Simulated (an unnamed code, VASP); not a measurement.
**H20C8N2O9 (C2/c) in two plane-wave programs**

Wanted: the spread between two codes on one cell, functional and k mesh. The cell is taken from a series of runs on this material, whose earlier steps may have relaxed, scaled, displaced or heated it; both programs get it as it stands.

Program: the unnamed code. Level of theory: plane waves, with VASP 6.6.1 beside it; r2SCAN with D3(BJ). Results are calculated unless marked as measured.

### Step 1. The structure

The cell holds 156 atoms: 80 H, 32 C, 8 N and 36 O. Its edges and angles: a = 18.116 Å, b = 5.678 Å, c = 14.121 Å, α = 90.0°, β = 102.1°, γ = 90.0°. It derives from H20C8N2O9 (C2/c), repeated 1×1×1. As first built, before any earlier steps moved the atoms or strained the cell (in the runner's words): H20C8N2O9, space group C2/c, measured structure (Crystallography Open Database), 1 x 1 x 1 conventional cells; every coordinate displaced by a Gaussian of 0.02 A; bonds to H set to neutron lengths (C-H 1.089, N-H 1.015, O-H 0.983, B-H 1.19 A) where the measured ones are shorter.

### Step 2. VASP: single point, r2SCAN with D3(BJ)

With cell and atoms fixed, the geometry can't cause a difference; cores, projectors, grids and the points listed under the comparison can.

Lines of VASP's logs that name or quote its potential files are left out.

INCAR

```
SYSTEM = H20C8N2O9
PREC = Accurate
ENCUT = 660
EDIFF = 1E-06
NELM = 120
ISMEAR = 0
SIGMA = 0.01
LREAL = Auto
ALGO = Normal
METAGGA = R2SCAN
IVDW = 12
VDW_S6 = 1
VDW_S8 = 0.78981345
VDW_A1 = 0.49484001
VDW_A2 = 5.73083694
LASPH = .TRUE.
NBANDS = 341
LORBIT = 11
LWAVE = .FALSE.
LCHARG = .FALSE.
ISIF = 2
GGA_COMPAT = .FALSE.
EFERMI = MIDGAP
LMIXTAU = .TRUE.
```

POSCAR

```
H20C8N2O9
1.0
   18.1163000000      0.0000000000      0.0000000000
    0.0000000000      5.6775000000      0.0000000000
   -2.9512900000      0.0000000000     13.8088400000
H C N O
80 32 8 36
Direct
    0.5624700000      0.0929300000      0.3211000000
    0.4382000000      0.0958800000      0.1782400000
    0.0613500000      0.5993300000      0.3211100000
    0.9386400000      0.6047000000      0.1778200000
    0.4404100000      0.9045600000      0.6824500000
    0.5604100000      0.8980400000      0.8200700000
    0.9399500000      0.4037400000      0.6804300000
    0.0589900000      0.4065200000      0.8206700000
    0.5838700000      0.3530000000      0.2786400000
    0.4165700000      0.3455100000      0.2194400000
    0.0824500000      0.8527500000      0.2797400000
    0.9193800000      0.8483300000      0.2212300000
    0.4196800000      0.6500000000      0.7237500000
    0.5834500000      0.6524500000      0.7821100000
    0.9162300000      0.1499400000      0.7217900000
    0.0817300000      0.1464600000      0.7779200000
    0.5859100000      0.3209800000      0.3975600000
    0.4142900000      0.3213700000      0.1048600000
    0.0850500000      0.8151200000      0.3951900000
    0.9121400000      0.8196100000      0.1038300000
    0.4132700000      0.6826000000      0.6050100000
    0.5871700000      0.6786900000      0.8955300000
    0.9146000000      0.1722700000      0.6055500000
    0.0860900000      0.1851900000      0.8943200000
    0.6833300000      0.0779900000      0.2839900000
    0.3194900000      0.0775300000      0.2189200000
    0.1835300000      0.5718400000      0.2852600000
    0.8176300000      0.5771100000      0.2161800000
    0.3165900000      0.9174800000      0.7178600000
    0.6827400000      0.9278100000      0.7831700000
[... 120 atom lines left out ...]
    0.8982700000      0.2556500000      0.0366800000
    0.1019400000      0.2529300000      0.4632500000
    0.0012300000      0.3788500000      0.2503800000
    0.4999200000      0.8873900000      0.2521100000
    0.0008600000      0.6234500000      0.7494400000
    0.5025100000      0.1190600000      0.7519700000
```

KPOINTS

```
Automatic mesh
0
Gamma
1 2 1
0 0 0
```

Potentials, in the order of the species: H, C, N and O (PBE family, release 64).

On the command line:

```bash
export OMP_NUM_THREADS=3
mpirun -np 1 vasp_std
```

Numbers of over 12 decimals in the logs are rounded to 6 here.

Log:

```text
[banner, memory and clock lines left out]
running    1 mpi-ranks, on    1 nodes
[...]
Offloading initialized ...    1 GPUs detected
[...]
|                                                                             |
|               ----> ADVICE to this user running VASP <----                  |
|                                                                             |
|     You enforced a specific xc type in the INCAR file but a different       |
|     [... a line on the potential file left out ...]
|     I HOPE YOU KNOW WHAT YOU ARE DOING!                                     |
|                                                                             |

 LDA part: xc-table for (None), standard interpolation
 POSCAR, INCAR and KPOINTS ok, starting setup
[...]
entering main loop
       N       E                     dE             d eps       ncg     rms          rms(c)
DAV:   1     0.279840714885E+04    0.27984E+04   -0.26156E+05  1364   0.150E+03
DAV:   2    -0.864738713756E+03   -0.36631E+04   -0.34761E+04  1667   0.322E+02
DAV:   3    -0.119116697727E+04   -0.32643E+03   -0.32370E+03  1688   0.976E+01
DAV:   4    -0.119670839933E+04   -0.55414E+01   -0.55226E+01  1672   0.134E+01
[...]
DAV:  16    -0.981940826615E+03   -0.35575E-04   -0.66221E-05  1568   0.207E-02    0.918E-03
DAV:  17    -0.981940827839E+03   -0.12234E-05   -0.22144E-05  1688   0.114E-02    0.590E-03
DAV:  18    -0.981940827322E+03    0.51660E-06   -0.41562E-06  1520   0.534E-03
   1 F= -.98628599E+03 E0= -.98628599E+03  d E =0.000000E+00
```

OUTCAR, selected parts (step 2):

```text
  FREE ENERGIE OF THE ION-ELECTRON SYSTEM (eV)
  ---------------------------------------------------
  free  energy   TOTEN  =      -986.2859938129 eV

  energy  without entropy=     -986.2859938129  energy(sigma->0) =     -986.28599381
```

The run ends at a pressure of 1.35 GPa, with forces up to 4.8 eV/Å.

### Step 3. The unnamed code: single point, r2SCAN with D3(BJ)

The unnamed code runs on its default PAW (the set named soft_2) files.

The same cell, functional and mesh now go to the unnamed code, which takes its cutoff from its data sets.

input.yaml

```yaml
crystal:
  lattice:
    - [18.1163, 0.0, 0.0]
    - [0.0, 5.6775, 0.0]
    - [-2.95129, 0.0, 13.80884]
  atoms:
    - { symbol: H, position: [0.56247, 0.09293, 0.3211] }
    - { symbol: H, position: [0.4382, 0.09588, 0.17824] }
    - { symbol: H, position: [0.06135, 0.59933, 0.32111] }
    - { symbol: H, position: [0.93864, 0.6047, 0.17782] }
    - { symbol: H, position: [0.44041, 0.90456, 0.68245] }
    - { symbol: H, position: [0.56041, 0.89804, 0.82007] }
    - { symbol: H, position: [0.93995, 0.40374, 0.68043] }
    - { symbol: H, position: [0.05899, 0.40652, 0.82067] }
    - { symbol: H, position: [0.58387, 0.353, 0.27864] }
    - { symbol: H, position: [0.41657, 0.34551, 0.21944] }
    - { symbol: H, position: [0.08245, 0.85275, 0.27974] }
    - { symbol: H, position: [0.91938, 0.84833, 0.22123] }
    - { symbol: H, position: [0.41968, 0.65, 0.72375] }
    - { symbol: H, position: [0.58345, 0.65245, 0.78211] }
    - { symbol: H, position: [0.91623, 0.14994, 0.72179] }
    - { symbol: H, position: [0.08173, 0.14646, 0.77792] }
    - { symbol: H, position: [0.58591, 0.32098, 0.39756] }
    - { symbol: H, position: [0.41429, 0.32137, 0.10486] }
    - { symbol: H, position: [0.08505, 0.81512, 0.39519] }
    - { symbol: H, position: [0.91214, 0.81961, 0.10383] }
    - { symbol: H, position: [0.41327, 0.6826, 0.60501] }
    - { symbol: H, position: [0.58717, 0.67869, 0.89553] }
    - { symbol: H, position: [0.9146, 0.17227, 0.60555] }
    - { symbol: H, position: [0.08609, 0.18519, 0.89432] }
    - { symbol: H, position: [0.68333, 0.07799, 0.28399] }
    - { symbol: H, position: [0.31949, 0.07753, 0.21892] }
    - { symbol: H, position: [0.18353, 0.57184, 0.28526] }
    - { symbol: H, position: [0.81763, 0.57711, 0.21618] }
    - { symbol: H, position: [0.31659, 0.91748, 0.71786] }
    - { symbol: H, position: [0.68274, 0.92781, 0.78317] }
    - { symbol: H, position: [0.8168, 0.43139, 0.7167] }
    - { symbol: H, position: [0.18368, 0.42811, 0.7843] }
    - { symbol: H, position: [0.68949, 0.0528, 0.40861] }
    - { symbol: H, position: [0.30885, 0.04681, 0.09167] }
    - { symbol: H, position: [0.18961, 0.55268, 0.4098] }
    - { symbol: H, position: [0.81071, 0.55173, 0.09219] }
    - { symbol: H, position: [0.312, 0.95687, 0.59093] }
    - { symbol: H, position: [0.68935, 0.94356, 0.90707] }
    - { symbol: H, position: [0.81101, 0.45301, 0.58959] }
    - { symbol: H, position: [0.18885, 0.45094, 0.9096] }
    - { symbol: H, position: [0.78674, 0.33277, 0.37596] }
    - { symbol: H, position: [0.21431, 0.3308, 0.1209] }
    - { symbol: H, position: [0.28484, 0.83488, 0.3773] }
    - { symbol: H, position: [0.71405, 0.83167, 0.12084] }
    - { symbol: H, position: [0.2137, 0.66471, 0.62347] }
    - { symbol: H, position: [0.78538, 0.67093, 0.87504] }
    - { symbol: H, position: [0.7161, 0.16584, 0.62458] }
    - { symbol: H, position: [0.28562, 0.16931, 0.87791] }
    - { symbol: H, position: [0.71902, 0.48296, 0.43048] }
    - { symbol: H, position: [0.28, 0.48661, 0.06962] }
    - { symbol: H, position: [0.22017, 0.97644, 0.42911] }
    - { symbol: H, position: [0.78259, 0.97794, 0.07237] }
    - { symbol: H, position: [0.27786, 0.51988, 0.5697] }
    - { symbol: H, position: [0.71962, 0.52056, 0.93007] }
    - { symbol: H, position: [0.7785, 0.01986, 0.56792] }
    - { symbol: H, position: [0.2201, 0.02685, 0.92937] }
    - { symbol: H, position: [0.71294, 0.51606, 0.30729] }
    - { symbol: H, position: [0.28683, 0.51538, 0.19547] }
    - { symbol: H, position: [0.21204, 0.00798, 0.30649] }
    - { symbol: H, position: [0.79021, 0.0124, 0.19369] }
    - { symbol: H, position: [0.28763, 0.48763, 0.69379] }
    - { symbol: H, position: [0.71044, 0.48423, 0.80485] }
    - { symbol: H, position: [0.78807, 0.99115, 0.6933] }
    - { symbol: H, position: [0.21193, 0.98559, 0.80563] }
    - { symbol: H, position: [0.57791, 0.9545, 0.07058] }
    - { symbol: H, position: [0.42195, 0.94608, 0.42766] }
    - { symbol: H, position: [0.07891, 0.45044, 0.07132] }
    - { symbol: H, position: [0.92152, 0.44989, 0.42793] }
    - { symbol: H, position: [0.42342, 0.04753, 0.93046] }
    - { symbol: H, position: [0.57741, 0.05072, 0.56993] }
    - { symbol: H, position: [0.92072, 0.55404, 0.92902] }
    - { symbol: H, position: [0.07951, 0.54726, 0.5709] }
    - { symbol: H, position: [0.53162, 0.7751, 0.21981] }
    - { symbol: H, position: [0.47303, 0.76958, 0.28334] }
    - { symbol: H, position: [0.02916, 0.27132, 0.21862] }
    - { symbol: H, position: [0.97302, 0.26919, 0.2838] }
    - { symbol: H, position: [0.4709, 0.23193, 0.77941] }
    - { symbol: H, position: [0.5271, 0.23352, 0.71896] }
    - { symbol: H, position: [0.9709, 0.73372, 0.78093] }
    - { symbol: H, position: [0.02787, 0.72515, 0.71831] }
    - { symbol: C, position: [0.67592, 0.17267, 0.34755] }
    - { symbol: C, position: [0.32397, 0.1706, 0.15057] }
    - { symbol: C, position: [0.17721, 0.67398, 0.34962] }
    - { symbol: C, position: [0.8237, 0.66945, 0.15421] }
    - { symbol: C, position: [0.32368, 0.83163, 0.65193] }
    - { symbol: C, position: [0.67749, 0.82928, 0.84906] }
    - { symbol: C, position: [0.82485, 0.32836, 0.65121] }
    - { symbol: C, position: [0.17687, 0.32933, 0.84852] }
    - { symbol: C, position: [0.72508, 0.38051, 0.36436] }
    - { symbol: C, position: [0.27253, 0.38828, 0.13493] }
    - { symbol: C, position: [0.22677, 0.88674, 0.36591] }
    - { symbol: C, position: [0.7738, 0.88656, 0.13685] }
    - { symbol: C, position: [0.27311, 0.61411, 0.63356] }
    - { symbol: C, position: [0.72779, 0.60836, 0.86583] }
    - { symbol: C, position: [0.77364, 0.10745, 0.63725] }
    - { symbol: C, position: [0.22622, 0.11576, 0.86641] }
    - { symbol: C, position: [0.58559, 0.27313, 0.04219] }
    - { symbol: C, position: [0.41399, 0.27471, 0.45643] }
    - { symbol: C, position: [0.08629, 0.7682, 0.04088] }
    - { symbol: C, position: [0.91172, 0.76606, 0.45828] }
    - { symbol: C, position: [0.41249, 0.72238, 0.95794] }
    - { symbol: C, position: [0.58702, 0.72906, 0.54394] }
    - { symbol: C, position: [0.91398, 0.22972, 0.95454] }
    - { symbol: C, position: [0.08882, 0.22752, 0.54383] }
    - { symbol: C, position: [0.58112, 0.52174, 0.08286] }
    - { symbol: C, position: [0.42029, 0.52209, 0.41542] }
    - { symbol: C, position: [0.0819, 0.02278, 0.08317] }
    - { symbol: C, position: [0.92089, 0.01652, 0.41767] }
    - { symbol: C, position: [0.42026, 0.48262, 0.91465] }
    - { symbol: C, position: [0.57954, 0.47786, 0.58524] }
    - { symbol: C, position: [0.92056, 0.97624, 0.91266] }
    - { symbol: C, position: [0.08293, 0.97704, 0.58605] }
    - { symbol: "N", position: [0.59774, 0.23978, 0.33365] }
    - { symbol: "N", position: [0.40428, 0.23257, 0.16739] }
    - { symbol: "N", position: [0.09803, 0.73791, 0.33333] }
    - { symbol: "N", position: [0.90554, 0.74194, 0.16741] }
    - { symbol: "N", position: [0.40355, 0.76488, 0.66457] }
    - { symbol: "N", position: [0.59648, 0.75863, 0.83472] }
    - { symbol: "N", position: [0.90574, 0.26149, 0.6639] }
    - { symbol: "N", position: [0.09414, 0.25685, 0.83224] }
    - { symbol: O, position: [0.57843, 0.10491, 0.10136] }
    - { symbol: O, position: [0.42269, 0.10475, 0.39959] }
    - { symbol: O, position: [0.07753, 0.59809, 0.10015] }
    - { symbol: O, position: [0.92056, 0.60339, 0.39595] }
    - { symbol: O, position: [0.42439, 0.89749, 0.90008] }
    - { symbol: O, position: [0.57586, 0.90045, 0.60096] }
    - { symbol: O, position: [0.92291, 0.40021, 0.8979] }
    - { symbol: O, position: [0.07703, 0.39546, 0.60212] }
    - { symbol: O, position: [0.57452, 0.53123, 0.17078] }
    - { symbol: O, position: [0.42458, 0.53455, 0.3277] }
    - { symbol: O, position: [0.07405, 0.03907, 0.17094] }
    - { symbol: O, position: [0.92346, 0.04108, 0.32817] }
    - { symbol: O, position: [0.42601, 0.46285, 0.82923] }
    - { symbol: O, position: [0.5718, 0.46902, 0.67242] }
    - { symbol: O, position: [0.92701, 0.95512, 0.82739] }
    - { symbol: O, position: [0.07398, 0.96463, 0.67323] }
    - { symbol: O, position: [0.58049, 0.68508, 0.02605] }
    - { symbol: O, position: [0.41919, 0.69206, 0.47208] }
    - { symbol: O, position: [0.0814, 0.19056, 0.02654] }
    - { symbol: O, position: [0.91701, 0.18773, 0.47257] }
    - { symbol: O, position: [0.42025, 0.31814, 0.97385] }
    - { symbol: O, position: [0.57909, 0.3146, 0.52526] }
    - { symbol: O, position: [0.91874, 0.81358, 0.97416] }
    - { symbol: O, position: [0.07853, 0.80815, 0.52531] }
    - { symbol: O, position: [0.6043, 0.2461, 0.9617] }
    - { symbol: O, position: [0.39795, 0.25043, 0.53809] }
    - { symbol: O, position: [0.10147, 0.74597, 0.96204] }
    - { symbol: O, position: [0.89815, 0.74805, 0.53897] }
    - { symbol: O, position: [0.39877, 0.75216, 0.03619] }
    - { symbol: O, position: [0.59968, 0.7537, 0.46408] }
    - { symbol: O, position: [0.89827, 0.25565, 0.03668] }
    - { symbol: O, position: [0.10194, 0.25293, 0.46325] }
    - { symbol: O, position: [0.00123, 0.37885, 0.25038] }
    - { symbol: O, position: [0.49992, 0.88739, 0.25211] }
    - { symbol: O, position: [0.00086, 0.62345, 0.74944] }
    - { symbol: O, position: [0.50251, 0.11906, 0.75197] }
kpoints:
  mp_grid: { grid: [1, 2, 1] }
hamiltonian:
  xc: r2scan
  dispersion: d3bj
scf:
  occupations: { method: fixed }
output:
  forces: true
  stress: true
  populations: true
  dos:
    method: { smearing: { sigma: 0.15 } }
    de: 0.1
    projected: { site_lists: { C: [C], H: [H], "N": ["N"], O: [O] } }
  eigenvalues: true
```

On the command line:

```bash
dft run input.yaml --threads 4 --pin off --max-ram 8192MiB --backend cpu --events-out ev --progress --plain --runs-dir out
```

Log:

```text
Warning: the engine holds no damping parameters fitted to this dispersion correction and functional, so the run takes those fitted to r2scan beside the three-body term, which d3bj leaves out (hamiltonian.dispersion, under Limitations)
Engine: dft, aarch64-unknown-linux-gnu
Pseudopotentials: kind: paw
Pseudopotential: H, paw, valence charge 1, recommended cutoff 500 eV (meta_gga), H.paw
Pseudopotential: C, paw, valence charge 4, recommended cutoff 500 eV (meta_gga), C.paw
Pseudopotential: N, paw, valence charge 5, recommended cutoff 500 eV (meta_gga), N.paw
Pseudopotential: O, paw, valence charge 6, recommended cutoff 500 eV (meta_gga), O.paw
Functional definition: r2SCAN
  parameter k0 = 0.174
  parameter k1 = 0.065
  parameter a1 = 4.9479
  exchange = r2scan_x(k0 = k0, k1 = k1, a1 = a1)
  correlation = r2scan_c
Crystal: 156 atoms, lattice volume = 1420.312 Å³
Basis set: ecut = 500 eV, 36067 PW (Γ), exchange–correlation on 540×180×432 points (64 copies of the dense FFT grid, shifted against one another)
Bands: 388, of which v1, the nominal top of the filled ones, is band 232 counted from 1 (231 counted from 0)
Symmetry: 1 space group operations
Space group: P1 (ITA 1), of the structure as read, at distance tolerance 1.1e-4 Å
k-points: 2
Non-local potential: H, projectors of the file, l = 0: 2, l = 1: 1
Non-local potential: C, projectors of the file, l = 0: 2, l = 1: 2, l = 2: 1
Non-local potential: N, projectors of the file, l = 0: 2, l = 1: 2, l = 2: 1
Non-local potential: O, projectors of the file, l = 0: 2, l = 1: 2, l = 2: 1
PAW form: soft (Blöchl's): semilocal exchange-correlation on the pseudo side does not see the compensation charge
PAW frozen core: C, regenerated for the run's functional (the file was generated under x = pbe(κ = 0.804, μ = 0.219515), c = pbe(β = 0.066725))
PAW frozen core: N, regenerated for the run's functional (the file was generated under x = pbe(κ = 0.804, μ = 0.219515), c = pbe(β = 0.066725))
PAW frozen core: O, regenerated for the run's functional (the file was generated under x = pbe(κ = 0.804, μ = 0.219515), c = pbe(β = 0.066725))
PAW one-centre angular grid: H, 302 points (default); XC on 160 Gauss nodes
PAW one-centre angular grid: C, 302 points (default); XC on 239 of its mesh's 2573 points in the sphere
PAW one-centre angular grid: N, 302 points (default); XC on 160 Gauss nodes
PAW one-centre angular grid: O, 302 points (default); XC on 160 Gauss nodes
Initial density: superposition of atomic densities (neutral atoms: chi_scale 0, normalization atom), corrected by the library's trained network
Initial wavefunctions: pseudopotential atomic-orbital guess
Functional: x = r2scan, c = r2scan; τ floored in thin density (d = 2e-4 eV/Å³)
SCF iter   1: F=—  HF=-32889.067952 eV  |F-HF|=—  |Δ(HF+E_count)|=         —  Δρ=7.97e-3  dr2=8.62e-1  dr2_τ=1.31e1  ethr=1.77e-3  ⟨swp⟩=5.0  Hψ=2731  notcnv=0  defer=303
preconditioner: auto → Resta (q_TF=auto, 2.264 Å⁻¹)  ε∞=2.3  [insulator: Δε(μ)=3.795 eV  Ē_g=18.330 eV  n_scr=268 (ndim 8)  ℏωp=21.2 eV  f_vac=0.179  ε∞_Penn≈2.3]
SCF iter   2: F=—  HF=-32887.353258 eV  |F-HF|=—  |Δ(HF+E_count)|=    1.71e0  Δρ=4.14e-3  dr2=1.02e-1  dr2_τ=3.11e-2  ethr=1.86e-4  ⟨swp⟩=2.0  Hψ=1368  notcnv=0  defer=302
SCF iter   3: F=—  HF=-32887.333344 eV  |F-HF|=—  |Δ(HF+E_count)|=   1.99e-2  Δρ=1.72e-3  dr2=2.52e-2  dr2_τ=3.09e-3  ethr=2.19e-5  ⟨swp⟩=2.0  Hψ=914  notcnv=0  defer=308
SCF iter   4: F=—  HF=-32887.336653 eV  |F-HF|=—  |Δ(HF+E_count)|=   3.31e-3  Δρ=6.20e-4  dr2=4.63e-3  dr2_τ=6.82e-4  ethr=5.42e-6  ⟨swp⟩=2.0  Hψ=914  notcnv=0  defer=308
SCF iter   5: F=—  HF=-32887.336940 eV  |F-HF|=—  |Δ(HF+E_count)|=   2.86e-4  Δρ=2.31e-4  dr2=7.05e-4  dr2_τ=1.07e-4  ethr=9.99e-7  ⟨swp⟩=2.0  Hψ=948  notcnv=0  defer=308
SCF iter   6: F=—  HF=-32887.337121 eV  |F-HF|=—  |Δ(HF+E_count)|=   1.81e-4  Δρ=7.11e-5  dr2=8.12e-5  dr2_τ=6.82e-6  ethr=1.52e-7  ⟨swp⟩=2.0  Hψ=941  notcnv=0  defer=296
SCF iter   7: F=—  HF=-32887.337868 eV  |F-HF|=—  |Δ(HF+E_count)|=   7.47e-4  Δρ=5.74e-5  dr2=4.48e-5  dr2_τ=5.20e-6  ethr=1.75e-8  ⟨swp⟩=2.0  Hψ=942  notcnv=0  defer=296
SCF iter   8: F=—  HF=-32887.337871 eV  |F-HF|=—  |Δ(HF+E_count)|=   3.25e-6  Δρ=1.15e-5  dr2=1.70e-6  dr2_τ=1.71e-7  ethr=9.67e-9  ⟨swp⟩=2.0  Hψ=941  notcnv=0  defer=296
SCF iter   9: F=—  HF=-32887.337873 eV  |F-HF|=—  |Δ(HF+E_count)|=   2.31e-6  Δρ=5.92e-6  dr2=4.73e-7  dr2_τ=6.49e-8  ethr=3.66e-10  ⟨swp⟩=2.0  Hψ=921  notcnv=0  defer=296
SCF iter  10: F=-32887.337874 eV  HF=-32887.337874 eV  |F-HF|=4.74e-8  |Δ(HF+E_count)|=   2.27e-7  Δρ=2.32e-6  dr2=6.94e-8  dr2_τ=9.63e-9  ethr=2.16e-11  ⟨swp⟩=15.0  Hψ=6035  notcnv=0
SCF 1 converged in 10 iterations: F = -32887.337874 eV  dr2 = 6.94e-8
[...]
k-point 1: bands = [... 228 lower, -0.2316, -0.2099, -0.1890, -0.1732, 3.5951, 3.6564, 3.6998, 3.7328, ... 152 higher]
--- Löwdin populations: 156 sites ---
  site symbol       q [e]
     0      H      0.6508
     1      H      0.6367
     2      H      0.6450
     3      H      0.6342
     4      H      0.6496
     5      H      0.6429
     6      H      0.6443
     7      H      0.6508
     8      H      0.6522
     9      H      0.6403
    10      H      0.6490
    11      H      0.6417
    12      H      0.6622
    13      H      0.6397
    14      H      0.6553
    15      H      0.6483
    16      H      0.6587
    17      H      0.6544
    18      H      0.6539
    19      H      0.6452
    20      H      0.6462
    21      H      0.6471
    22      H      0.6436
    23      H      0.6481
[...]
148      O      6.4173
   149      O      6.4379
   150      O      6.4648
   151      O      6.4371
   152      O      6.7257
   153      O      6.7076
   154      O      6.7188
   155      O      6.7135
  spilling = 0.012476 (of n_electrons = 464.000000)
```

It took 2.1 min on 4 threads of Arm Neoverse V1, shared host; peak memory 5.7 GiB.

The column dr2 measures how far the density is from self-consistency, as an energy; F and HF (Harris–Foulkes) agree once it is small.

(Part 1 of 2 ends here.)

[Lines on the potential files, build, host, timing and source positions are cut from VASP's logs without a mark.]

[Logs are printed without paths, hosts, clocks, repeated set-up lines and the standing remarks that a program may print on its own settings, such as how far it seeks lower states.]

[Hosts, paths, dates, database ids (printed as entryN), source tags and the programs' standing remarks are cut or masked in the printed files.]

[VASP runs that did not converge can be left out without a line of their own.]
